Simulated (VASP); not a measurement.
Here is a VASP 6.6.1 calculation.

INCAR

```
SYSTEM = WSe2
PREC = Accurate ; ENCUT = 520
EDIFF = 1E-6 ; ISMEAR = 0
SIGMA = 0.05 ; LREAL = .FALSE.
LASPH = .TRUE. ; NELM = 100
ALGO = Normal ; ISIF = 2
LWAVE = .FALSE. ; LCHARG = .FALSE.
LDIPOL = .TRUE. ; IDIPOL = 3
DIPOL = 0.5 0.5 0.395 ; GGA = PE
IVDW = 12 ; IBRION = 2
NSW = 40 ; EDIFFG = -0.003
```

KPOINTS

```
Automatic mesh
0
G
  9 9 1
  0 0 0
```

File POSCAR:

```
WSe2
1.0
    3.2854807123      0.0000000000      0.0000000000
   -1.6427403561      2.8453097605      0.0000000000
    0.0000000000      0.0000000000     24.2386612352
Se W
4 2
Selective dynamics
Direct
    0.3333333333      0.6666666667      0.1856538179  F F F
    0.3333333333      0.6666666667      0.3246602831  F F T
    0.3333333333      0.6666666667      0.4652621078  F F T
    0.3333333333      0.6666666667      0.6042685730  F F T
    0.6666666667      0.3333333333      0.2551570505  F F T
    0.6666666667      0.3333333333      0.5347653404  F F T
```

Potentials or basis: VASP PAW PBE potentials, release 64 (Se, W_sv).

Command:

```sh
$ cat potpaw_PBE.64/Se/POTCAR potpaw_PBE.64/W_sv/POTCAR > POTCAR
$ mpirun -np 1 vasp_std > vasp.out
```

Problem. Estimate the band gap on the k mesh.

Solution. 1.52 eV, indirect (least direct gap 1.65 eV).

Problem. Predict the dispersion energy per atom.

Solution. -0.383 eV.

Problem. Estimate the energy gained by relaxing.

Solution. 3.0 meV/atom.

Step by step:
| step | energy change (eV) | largest force on free atoms (eV/Å) | pressure (GPa) |
| --- | --- | --- | --- |
| 1 | 0.0000 | 0.1154 | 0.20 |
| 2 | -0.0009 | 0.1048 | 0.30 |
| 3 | -0.0010 | 0.1447 | 0.34 |
| 4 | -0.0016 | 0.1052 | 0.38 |
| 5 | -0.0023 | 0.1371 | 0.50 |
| 6 | -0.0030 | 0.0937 | 0.49 |
| 7 | -0.0037 | 0.1525 | 0.44 |
| 8 | -0.0043 | 0.1232 | 0.43 |
| 9 | -0.0056 | 0.1427 | 0.38 |
| 10 | -0.0060 | 0.2645 | 0.30 |
| 11 | -0.0062 | 0.2205 | 0.32 |
| 12 | -0.0067 | 0.2114 | 0.31 |
| 13 | -0.0083 | 0.1851 | 0.26 |
| 14 | -0.0110 | 0.1690 | 0.17 |
| 15 | -0.0147 | 0.1453 | -0.01 |
| 16 | -0.0160 | 0.1882 | -0.36 |
| 17 | -0.0164 | 0.1179 | -0.24 |
| 18 | -0.0175 | 0.0962 | -0.11 |
| 19 | -0.0175 | 0.0817 | -0.12 |
| 20 | -0.0177 | 0.0360 | -0.07 |
| 21 | -0.0177 | 0.0381 | -0.06 |
| 22 | -0.0178 | 0.0203 | -0.04 |
| 23 | -0.0178 | 0.0226 | -0.03 |
| 24 | -0.0178 | 0.0258 | -0.03 |
| 25 | -0.0179 | 0.0082 | -0.03 |
| 26 | -0.0179 | 0.0076 | -0.03 |
| 27 | -0.0179 | 0.0030 | -0.04 |

Caveat: spin-orbit coupling is left out, which moves the levels of the heavy elements.

Run time: the PBE+D3(BJ) relaxation behind this (6 atoms in its input) needed 13 min of wall time on one MPI rank of Intel Xeon 6975P-C (Granite Rapids). The host was shared, so the time is rough.
